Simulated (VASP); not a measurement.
## MnSe: single point with r2SCAN

Crystal: MnSe.

```xyz
2
Lattice="0.0000 2.7885 2.7885 2.7885 0.0000 2.7885 2.7885 2.7885 0.0000" Properties=species:S:1:pos:R:3 pbc="T T T"
Mn    0.0000    0.0000    0.0000
Se    2.7885    2.7885    2.7885
```

```
Program             : VASP 6.6.1
Task                : single point
Functional          : r2SCAN
Potentials or basis : VASP PAW PBE potentials, release 64 (Mn_pv, Se)
Cutoff              : 520 eV
k mesh              : 14 × 14 × 14
Occupations         : gaussian, width 0.1 eV
Spin                : collinear spin, ferromagnetic start
Starting moments    : [4.98, 0.16] μB
```

| Quantity | Value |
| --- | --- |
| Pressure | -3.7 GPa |
| Band gap on the k mesh | 0.39 eV (least direct gap 1.79 eV) |
| Net moment | 5.00 μB per cell |
| Site moments | Mn +4.54; Se +0.11 μB |
| Valence electrons inside the program's atomic spheres | Mn 11.21; Se 3.93 |

Levels at points of the mesh, in eV from the valence-band top:
Spin up:
```
           k point  band 9  band 10  band 11  band 12  band 13  band 14  band 15  band 16
(0.00, 0.00, 0.00)   -3.96    -1.36    -1.36    -1.36     1.14     8.56     8.56     8.56
(0.50, 0.00, 0.00)   -3.73    -3.35     0.00     0.00     2.99     5.34     5.34     7.56
(0.50, 0.50, 0.00)   -3.64    -3.29    -2.97    -2.97     0.42     5.28    10.54    11.27
```
Spin down:
| k point | band 5 | band 6 | band 7 | band 8 | band 9 | band 10 |
| --- | --- | --- | --- | --- | --- | --- |
| (0.00, 0.00, 0.00) | -1.14 | -1.14 | -1.14 | 1.30 | 1.30 | 1.36 |
| (0.50, 0.00, 0.00) | -5.66 | -2.59 | -2.59 | 2.15 | 2.15 | 2.28 |
| (0.50, 0.50, 0.00) | -4.94 | -2.69 | -2.69 | 0.39 | 1.67 | 2.15 |

Run time: 4.9 min on 1 thread of Intel(R) Xeon(R) 6975P-C (Granite Rapids) (shared host), peak memory 0.3 GiB.

Caveat: the cell stands under tension; the PAW data sets were made with another functional, which shifts forces and pressure a little; a cell with one magnetic atom can't hold antiferromagnetic order, which such compounds often take. A k mesh can miss the band edges.
